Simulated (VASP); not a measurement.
# Dynamics of NiGe at finite temperature, part 2 of 3

Wanted: temperature and structure of NiGe along a short trajectory. The start is a cell from a database of measured crystal structures.

VASP 6.6.1; PBE, spin-polarised from a ferromagnetic start; plane waves and PAW (Ge, Ni).

Still holding for the runs below: The magnetic state follows from one typed start and may not be the lowest.

So far. Step 2 (Relax the host): The run ended after 7 ionic steps, 0.043 eV below its first step, once forces and stress met EDIFFG = -0.02.

### Step 3. Molecular dynamics

System of this step: NiGe. The structure is orthorhombic, space group Pnma (No. 62). The conventional cell has a = 5.463 Å, b = 3.427 Å, c = 5.876 Å, α = 90.00°, β = 90.00°, γ = 90.00°. Ge has 6 Ni at 2.36 to 2.53 Å nearest. Nearest to Ni lie 6 Ge at 2.36 to 2.53 Å. Farther neighbours are not listed.

Few k-points, a looser threshold and, at fixed cell, a modest cutoff make many steps affordable, at some cost in the accuracy of forces and more in that of pressure. The electronic smearing is set to the highest ionic temperature of the stage, and to no less than 300 K.

File INCAR:

```
SYSTEM = NiGe
PREC = Normal
ENCUT = 230
EDIFF = 1E-04
NELM = 120
ISMEAR = -1
SIGMA = 0.0431
LREAL = Auto
ALGO = Fast
GGA = PE
NBANDS = 136
ISPIN = 2
MAGMOM = 0 0 0 0 0 0 0 0 0 0 0 0 0 0 0 0 1 1 1 1 1 1 1 1 1 1 1 1 1 1 1 1
LASPH = .TRUE.
LMAXMIX = 4
LWAVE = .FALSE.
LCHARG = .FALSE.
KPAR = 4
IBRION = 0
NSW = 210
POTIM = 2
TEBEG = 500
TEEND = 500
ISYM = 0
ISIF = 2
NELMIN = 4
MAXMIX = 40
NBLOCK = 1
RANDOM_SEED = 13880 0 0
NWRITE = 1
MDALGO = 2
SMASS = 1
```

File POSCAR:

```
NiGe
1.0
   -5.4626388279      3.4274225593      5.8759914552
    5.4626388279     -3.4274225593      5.8759914552
    5.4626388279      3.4274225593     -5.8759914552
Ge Ni
16 16
Direct
    0.8325871732      0.6127679348      0.5301807615
    0.3325871732      0.1127679348      0.5301807615
    0.3325871732      0.6127679348      0.0301807616
    0.8325871732      0.1127679347      0.0301807615
    0.1674128268      0.3872320653      0.4698192384
    0.6674128268      0.8872320652      0.4698192384
    0.6674128268      0.3872320653      0.9698192384
    0.1674128268      0.8872320652      0.9698192384
    0.3325871732      0.3024064116      0.2198192384
    0.8325871732      0.8024064117      0.2198192384
    0.8325871732      0.3024064116      0.7198192384
    0.3325871732      0.8024064117      0.7198192384
    0.6674128268      0.6975935884      0.7801807615
    0.1674128268      0.1975935884      0.7801807615
    0.1674128268      0.6975935884      0.2801807615
    0.6674128268      0.1975935884      0.2801807615
    0.5302781731      0.4025438652      0.6222656920
    0.0302781732      0.9025438652      0.6222656920
    0.0302781732      0.4025438652      0.1222656920
    0.5302781732      0.9025438652      0.1222656920
    0.4697218268      0.5974561348      0.3777343080
    0.9697218269      0.0974561349      0.3777343080
    0.9697218268      0.5974561348      0.8777343080
    0.4697218268      0.0974561349      0.8777343080
    0.5302781731      0.4080124812      0.1277343080
    0.0302781731      0.9080124812      0.1277343080
    0.0302781731      0.4080124812      0.6277343080
    0.5302781731      0.9080124812      0.6277343080
    0.4697218268      0.5919875188      0.8722656920
    0.9697218268      0.0919875189      0.8722656920
    0.9697218268      0.5919875188      0.3722656920
    0.4697218268      0.0919875189      0.3722656920
```

File KPOINTS:

```
Automatic mesh
0
Gamma
2 2 2
0 0 0
```

The projector-augmented-wave data sets are Ge and Ni (PBE family, release 64).

Started as:

```
> mpirun -np 4 vasp_std
```

What it wrote:

```text
[banner, memory and clock lines left out]
running    4 mpi-ranks, on    1 nodes
 distrk:  each k-point on    1 cores,    4 groups
 distr:  one band on    1 cores,    1 groups

 POSCAR found type information on POSCAR GeNi
 POSCAR found :  2 types and      32 ions
 LDA part: xc-table for (Slater+PW92), standard interpolation
 POSCAR, INCAR and KPOINTS ok, starting setup
 FFT: planning ... GRIDC
 FFT: planning ... GRID_SOFT
 FFT: planning ... GRID
 WAVECAR not read
 prediction of wavefunctions initialized - no I/O
 entering main loop
       N       E                     dE             d eps       ncg     rms          rms(c)
DAV:   1     0.102514466944E+04    0.10251E+04   -0.55874E+04  4352   0.933E+02
DAV:   2    -0.815420634985E+02   -0.11067E+04   -0.10561E+04  4368   0.272E+02
DAV:   3    -0.182246150930E+03   -0.10070E+03   -0.95123E+02  4760   0.910E+01
DAV:   4    -0.186720692170E+03   -0.44745E+01   -0.43915E+01  5120   0.181E+01
DAV:   5    -0.186847970372E+03   -0.12728E+00   -0.12675E+00  5184   0.295E+00    0.475E+01
RMM:   6    -0.217670846508E+03   -0.30823E+02   -0.54242E+02  4356   0.877E+01    0.599E+01
RMM:   7    -0.168434002767E+03    0.49237E+02   -0.14925E+02  4352   0.491E+01    0.776E+00
RMM:   8    -0.168125015487E+03    0.30899E+00   -0.82665E+00  4352   0.799E+00    0.558E+00
RMM:   9    -0.168037477811E+03    0.87538E-01   -0.15727E+00  4352   0.485E+00    0.203E+00
RMM:  10    -0.168078488362E+03   -0.41011E-01   -0.30228E-01  4352   0.169E+00    0.211E+00
RMM:  11    -0.168046908679E+03    0.31580E-01   -0.11986E-01  4352   0.132E+00    0.888E-01
RMM:  12    -0.168048463193E+03   -0.15545E-02   -0.18257E-02  4403   0.411E-01    0.407E-01
RMM:  13    -0.168049250845E+03   -0.78765E-03   -0.77808E-03  4357   0.289E-01    0.408E-01
RMM:  14    -0.168048504118E+03    0.74673E-03   -0.40284E-03  4362   0.211E-01    0.185E-01
RMM:  15    -0.168048560598E+03   -0.56480E-04   -0.12175E-03  4237   0.111E-01    0.942E-02
RMM:  16    -0.168048528445E+03    0.32153E-04   -0.40345E-04  3207   0.601E-02
      1 T=   500. E= -.16604493E+03 F= -.16804853E+03 E0= -.16801833E+03  EK= 0.20036E+01 SP= 0.00E+00 SK= 0.00E+00 mag=      0.002
 bond charge predicted
       N       E                     dE             d eps       ncg     rms          rms(c)
DAV:   1    -0.168034946642E+03    0.13614E-01   -0.67428E+00  4576   0.676E+00    0.335E-01
RMM:   2    -0.168039240313E+03   -0.42937E-02   -0.47895E-02  4352   0.806E-01    0.382E-01
RMM:   3    -0.168039018100E+03    0.22221E-03   -0.96129E-03  4352   0.348E-01    0.211E-01
RMM:   4    -0.168038649877E+03    0.36822E-03   -0.17442E-03  4396   0.134E-01    0.880E-02
RMM:   5    -0.168038858189E+03   -0.20831E-03   -0.11243E-03  4230   0.114E-01    0.176E-01
RMM:   6    -0.168038581422E+03    0.27677E-03   -0.57374E-04  3721   0.938E-02    0.198E-02
RMM:   7    -0.168038593261E+03   -0.11838E-04   -0.98338E-05  2519   0.259E-02
      2 T=   498. E= -.16604505E+03 F= -.16803859E+03 E0= -.16800821E+03  EK= 0.19935E+01 SP= 0.22E-06 SK= 0.12E-10 mag=      0.000
[... from here on, the cycles between the ionic steps are left out ...]
      4 T=   477. E= -.16604493E+03 F= -.16795739E+03 E0= -.16792648E+03  EK= 0.19127E+01 SP= -.24E-03 SK= 0.66E-05 mag=      0.002
      7 T=   412. E= -.16604440E+03 F= -.16769263E+03 E0= -.16766061E+03  EK= 0.16520E+01 SP= -.43E-02 SK= 0.49E-03 mag=     -0.001
     10 T=   319. E= -.16604361E+03 F= -.16730711E+03 E0= -.16727384E+03  EK= 0.12796E+01 SP= -.21E-01 SK= 0.53E-02 mag=     -0.000
     13 T=   222. E= -.16604299E+03 F= -.16689412E+03 E0= -.16685971E+03  EK= 0.89037E+00 SP= -.65E-01 SK= 0.26E-01 mag=      0.000
     16 T=   147. E= -.16604249E+03 F= -.16656216E+03 E0= -.16652682E+03  EK= 0.58893E+00 SP= -.15E+00 SK= 0.80E-01 mag=      0.000
     19 T=   114. E= -.16604225E+03 F= -.16639546E+03 E0= -.16635944E+03  EK= 0.45632E+00 SP= -.28E+00 SK= 0.18E+00 mag=     -0.000
     22 T=   131. E= -.16604234E+03 F= -.16641808E+03 E0= -.16638162E+03  EK= 0.52414E+00 SP= -.48E+00 SK= 0.33E+00 mag=      0.000
     25 T=   191. E= -.16604270E+03 F= -.16658214E+03 E0= -.16654539E+03  EK= 0.76557E+00 SP= -.72E+00 SK= 0.49E+00 mag=      0.000
     28 T=   277. E= -.16604316E+03 F= -.16679163E+03 E0= -.16675468E+03  EK= 0.11101E+01 SP= -.10E+01 SK= 0.65E+00 mag=     -0.000
     31 T=   366. E= -.16604366E+03 F= -.16694179E+03 E0= -.16690476E+03  EK= 0.14681E+01 SP= -.13E+01 SK= 0.76E+00 mag=     -0.000
     34 T=   439. E= -.16604399E+03 F= -.16695633E+03 E0= -.16691944E+03  EK= 0.17598E+01 SP= -.17E+01 SK= 0.83E+00 mag=      0.000
     37 T=   484. E= -.16604389E+03 F= -.16680914E+03 E0= -.16677258E+03  EK= 0.19391E+01 SP= -.20E+01 SK= 0.85E+00 mag=     -0.000
     40 T=   501. E= -.16604352E+03 F= -.16652617E+03 E0= -.16648993E+03  EK= 0.20067E+01 SP= -.24E+01 SK= 0.85E+00 mag=     -0.000
     43 T=   501. E= -.16604299E+03 F= -.16616966E+03 E0= -.16613348E+03  EK= 0.20059E+01 SP= -.27E+01 SK= 0.85E+00 mag=      0.000
     46 T=   501. E= -.16604252E+03 F= -.16581842E+03 E0= -.16578198E+03  EK= 0.20090E+01 SP= -.31E+01 SK= 0.85E+00 mag=     -0.000
     49 T=   521. E= -.16604234E+03 F= -.16553772E+03 E0= -.16550082E+03  EK= 0.20881E+01 SP= -.34E+01 SK= 0.85E+00 mag=      0.000
     52 T=   569. E= -.16604240E+03 F= -.16534875E+03 E0= -.16531134E+03  EK= 0.22785E+01 SP= -.38E+01 SK= 0.82E+00 mag=     -0.000
     55 T=   642. E= -.16604279E+03 F= -.16523489E+03 E0= -.16519689E+03  EK= 0.25735E+01 SP= -.41E+01 SK= 0.75E+00 mag=      0.000
     58 T=   730. E= -.16604322E+03 F= -.16515092E+03 E0= -.16511208E+03  EK= 0.29251E+01 SP= -.44E+01 SK= 0.63E+00 mag=     -0.000
     61 T=   811. E= -.16604374E+03 F= -.16503747E+03 E0= -.16499747E+03  EK= 0.32499E+01 SP= -.47E+01 SK= 0.47E+00 mag=      0.000
     64 T=   862. E= -.16604412E+03 F= -.16484254E+03 E0= -.16480114E+03  EK= 0.34558E+01 SP= -.50E+01 SK= 0.31E+00 mag=      0.000
     67 T=   867. E= -.16604420E+03 F= -.16453678E+03 E0= -.16449422E+03  EK= 0.34736E+01 SP= -.52E+01 SK= 0.17E+00 mag=     -0.000
     70 T=   822. E= -.16604339E+03 F= -.16413058E+03 E0= -.16408770E+03  EK= 0.32938E+01 SP= -.53E+01 SK= 0.79E-01 mag=      0.000
     73 T=   745. E= -.16604225E+03 F= -.16368773E+03 E0= -.16364510E+03  EK= 0.29870E+01 SP= -.54E+01 SK= 0.29E-01 mag=     -0.000
     76 T=   667. E= -.16604112E+03 F= -.16330323E+03 E0= -.16326073E+03  EK= 0.26737E+01 SP= -.54E+01 SK= 0.84E-02 mag=      0.000
     79 T=   614. E= -.16604006E+03 F= -.16305652E+03 E0= -.16301386E+03  EK= 0.24593E+01 SP= -.54E+01 SK= 0.15E-02 mag=      0.000
     82 T=   605. E= -.16603923E+03 F= -.16301289E+03 E0= -.16297014E+03  EK= 0.24249E+01 SP= -.55E+01 SK= 0.38E-05 mag=      0.000
     85 T=   650. E= -.16603885E+03 F= -.16320486E+03 E0= -.16316257E+03  EK= 0.26054E+01 SP= -.54E+01 SK= 0.24E-02 mag=     -0.000
     88 T=   737. E= -.16603904E+03 F= -.16359897E+03 E0= -.16355777E+03  EK= 0.29546E+01 SP= -.54E+01 SK= 0.15E-01 mag=      0.000
     91 T=   833. E= -.16603944E+03 F= -.16409029E+03 E0= -.16405044E+03  EK= 0.33391E+01 SP= -.53E+01 SK= 0.54E-01 mag=     -0.000
     94 T=   897. E= -.16603918E+03 F= -.16454744E+03 E0= -.16450864E+03  EK= 0.35941E+01 SP= -.52E+01 SK= 0.14E+00 mag=     -0.000
     97 T=   901. E= -.16603776E+03 F= -.16487769E+03 E0= -.16483935E+03  EK= 0.36113E+01 SP= -.51E+01 SK= 0.28E+00 mag=     -0.000
    100 T=   847. E= -.16603612E+03 F= -.16506587E+03 E0= -.16502740E+03  EK= 0.33936E+01 SP= -.48E+01 SK= 0.46E+00 mag=      0.000
    103 T=   756. E= -.16603437E+03 F= -.16515300E+03 E0= -.16511409E+03  EK= 0.30287E+01 SP= -.45E+01 SK= 0.63E+00 mag=      0.000
    106 T=   655. E= -.16603323E+03 F= -.16519821E+03 E0= -.16515898E+03  EK= 0.26237E+01 SP= -.42E+01 SK= 0.76E+00 mag=     -0.000
    109 T=   564. E= -.16603241E+03 F= -.16524957E+03 E0= -.16521046E+03  EK= 0.22589E+01 SP= -.39E+01 SK= 0.83E+00 mag=      0.000
    112 T=   495. E= -.16603193E+03 F= -.16534640E+03 E0= -.16530790E+03  EK= 0.19841E+01 SP= -.35E+01 SK= 0.85E+00 mag=     -0.000
    115 T=   455. E= -.16603178E+03 F= -.16551810E+03 E0= -.16548049E+03  EK= 0.18226E+01 SP= -.32E+01 SK= 0.84E+00 mag=      0.000
    118 T=   441. E= -.16603165E+03 F= -.16577274E+03 E0= -.16573608E+03  EK= 0.17683E+01 SP= -.28E+01 SK= 0.80E+00 mag=      0.000
    121 T=   446. E= -.16603160E+03 F= -.16608895E+03 E0= -.16605321E+03  EK= 0.17853E+01 SP= -.25E+01 SK= 0.76E+00 mag=     -0.000
    124 T=   455. E= -.16603154E+03 F= -.16642272E+03 E0= -.16638789E+03  EK= 0.18216E+01 SP= -.22E+01 SK= 0.73E+00 mag=     -0.000
    127 T=   456. E= -.16603123E+03 F= -.16672267E+03 E0= -.16668872E+03  EK= 0.18264E+01 SP= -.18E+01 SK= 0.70E+00 mag=      0.000
    130 T=   441. E= -.16603084E+03 F= -.16694846E+03 E0= -.16691527E+03  EK= 0.17672E+01 SP= -.15E+01 SK= 0.67E+00 mag=     -0.000
    133 T=   409. E= -.16603023E+03 F= -.16708207E+03 E0= -.16704935E+03  EK= 0.16384E+01 SP= -.12E+01 SK= 0.62E+00 mag=      0.000
    136 T=   364. E= -.16602979E+03 F= -.16713159E+03 E0= -.16709889E+03  EK= 0.14599E+01 SP= -.92E+00 SK= 0.56E+00 mag=      0.000
    139 T=   316. E= -.16602939E+03 F= -.16712556E+03 E0= -.16709243E+03  EK= 0.12671E+01 SP= -.64E+00 SK= 0.47E+00 mag=     -0.000
    142 T=   274. E= -.16602905E+03 F= -.16710097E+03 E0= -.16706726E+03  EK= 0.10968E+01 SP= -.39E+00 SK= 0.37E+00 mag=      0.000
    145 T=   244. E= -.16602890E+03 F= -.16709134E+03 E0= -.16705725E+03  EK= 0.97645E+00 SP= -.18E+00 SK= 0.26E+00 mag=      0.000
    148 T=   229. E= -.16602886E+03 F= -.16711631E+03 E0= -.16708227E+03  EK= 0.91789E+00 SP= -.64E-03 SK= 0.17E+00 mag=     -0.000
    151 T=   228. E= -.16602893E+03 F= -.16717465E+03 E0= -.16714110E+03  EK= 0.91332E+00 SP= 0.14E+00 SK= 0.95E-01 mag=      0.000
    154 T=   235. E= -.16602897E+03 F= -.16724842E+03 E0= -.16721562E+03  EK= 0.94165E+00 SP= 0.24E+00 SK= 0.42E-01 mag=     -0.000
    157 T=   244. E= -.16602897E+03 F= -.16731213E+03 E0= -.16728011E+03  EK= 0.97688E+00 SP= 0.30E+00 SK= 0.11E-01 mag=      0.000
    160 T=   249. E= -.16602892E+03 F= -.16734327E+03 E0= -.16731187E+03  EK= 0.99727E+00 SP= 0.32E+00 SK= 0.81E-04 mag=      0.000
    163 T=   247. E= -.16602875E+03 F= -.16732917E+03 E0= -.16729811E+03  EK= 0.99076E+00 SP= 0.30E+00 SK= 0.76E-02 mag=     -0.000
    166 T=   239. E= -.16602860E+03 F= -.16727131E+03 E0= -.16724034E+03  EK= 0.95838E+00 SP= 0.25E+00 SK= 0.34E-01 mag=      0.000
    169 T=   228. E= -.16602835E+03 F= -.16718398E+03 E0= -.16715296E+03  EK= 0.91345E+00 SP= 0.16E+00 SK= 0.82E-01 mag=     -0.000
    172 T=   219. E= -.16602805E+03 F= -.16709048E+03 E0= -.16705938E+03  EK= 0.87825E+00 SP= 0.30E-01 SK= 0.15E+00 mag=     -0.000
    175 T=   219. E= -.16602789E+03 F= -.16701638E+03 E0= -.16698529E+03  EK= 0.87904E+00 SP= -.14E+00 SK= 0.25E+00 mag=      0.000
    178 T=   234. E= -.16602772E+03 F= -.16697827E+03 E0= -.16694731E+03  EK= 0.93672E+00 SP= -.35E+00 SK= 0.37E+00 mag=     -0.000
    181 T=   264. E= -.16602769E+03 F= -.16697616E+03 E0= -.16694536E+03  EK= 0.10591E+01 SP= -.60E+00 SK= 0.49E+00 mag=      0.000
    184 T=   309. E= -.16602771E+03 F= -.16699213E+03 E0= -.16696146E+03  EK= 0.12382E+01 SP= -.89E+00 SK= 0.62E+00 mag=     -0.000
    187 T=   363. E= -.16602774E+03 F= -.16699746E+03 E0= -.16696674E+03  EK= 0.14538E+01 SP= -.12E+01 SK= 0.72E+00 mag=      0.000
    190 T=   419. E= -.16602784E+03 F= -.16696088E+03 E0= -.16692985E+03  EK= 0.16777E+01 SP= -.15E+01 SK= 0.79E+00 mag=     -0.000
    193 T=   470. E= -.16602786E+03 F= -.16685736E+03 E0= -.16682577E+03  EK= 0.18814E+01 SP= -.19E+01 SK= 0.83E+00 mag=     -0.000
    196 T=   509. E= -.16602786E+03 F= -.16667125E+03 E0= -.16663901E+03  EK= 0.20383E+01 SP= -.22E+01 SK= 0.83E+00 mag=     -0.000
    199 T=   532. E= -.16602780E+03 F= -.16640257E+03 E0= -.16636978E+03  EK= 0.21335E+01 SP= -.26E+01 SK= 0.82E+00 mag=     -0.000
    202 T=   543. E= -.16602740E+03 F= -.16607293E+03 E0= -.16603962E+03  EK= 0.21747E+01 SP= -.29E+01 SK= 0.79E+00 mag=     -0.000
    205 T=   547. E= -.16602703E+03 F= -.16572316E+03 E0= -.16568924E+03  EK= 0.21933E+01 SP= -.33E+01 SK= 0.76E+00 mag=     -0.000
    208 T=   558. E= -.16602654E+03 F= -.16539993E+03 E0= -.16536557E+03  EK= 0.22351E+01 SP= -.36E+01 SK= 0.73E+00 mag=      0.000
    209 T=   565. E= -.16602640E+03 F= -.16530549E+03 E0= -.16527106E+03  EK= 0.22623E+01 SP= -.37E+01 SK= 0.71E+00 mag=      0.000
 bond charge predicted
 prediction of wavefunctions
       N       E                     dE             d eps       ncg     rms          rms(c)
DAV:   1    -0.165219351366E+03    0.86135E-01   -0.28190E-03  3840   0.106E+00    0.156E-02
RMM:   2    -0.165219417870E+03   -0.66504E-04   -0.66016E-04  3854   0.825E-02    0.182E-02
RMM:   3    -0.165219427893E+03   -0.10023E-04   -0.10379E-04  2468   0.296E-02    0.107E-02
RMM:   4    -0.165219429843E+03   -0.19499E-05   -0.20482E-05  2148   0.144E-02
    210 T=   574. E= -.16602624E+03 F= -.16521943E+03 E0= -.16518493E+03  EK= 0.22985E+01 SP= -.38E+01 SK= 0.70E+00 mag=     -0.000
Information: wavefunction orthogonal band  136  0.8966
 bond charge predicted
 prediction of wavefunctions
 wavefunctions rotated
```

The job ended after 1.9 h (4 MPI ranks of Intel Xeon Platinum 8259CL at 2.50GHz (Skylake/Cascade Lake), shared host; peak memory 2.6 GiB; 7.5 h of CPU time).

(Part 2 of 3 ends here.)

[Lines on the potential files, build, host, timing and source positions are cut from VASP's logs without a mark.]

[Logs are printed without paths, hosts, clocks, repeated set-up lines and the standing remarks that a program may print on its own settings, such as how far it seeks lower states.]

[Hosts, paths, dates, database ids (printed as entryN), source tags and the programs' standing remarks are cut or masked in the printed files.]

[Runs that stopped without an error message from VASP are left out.]
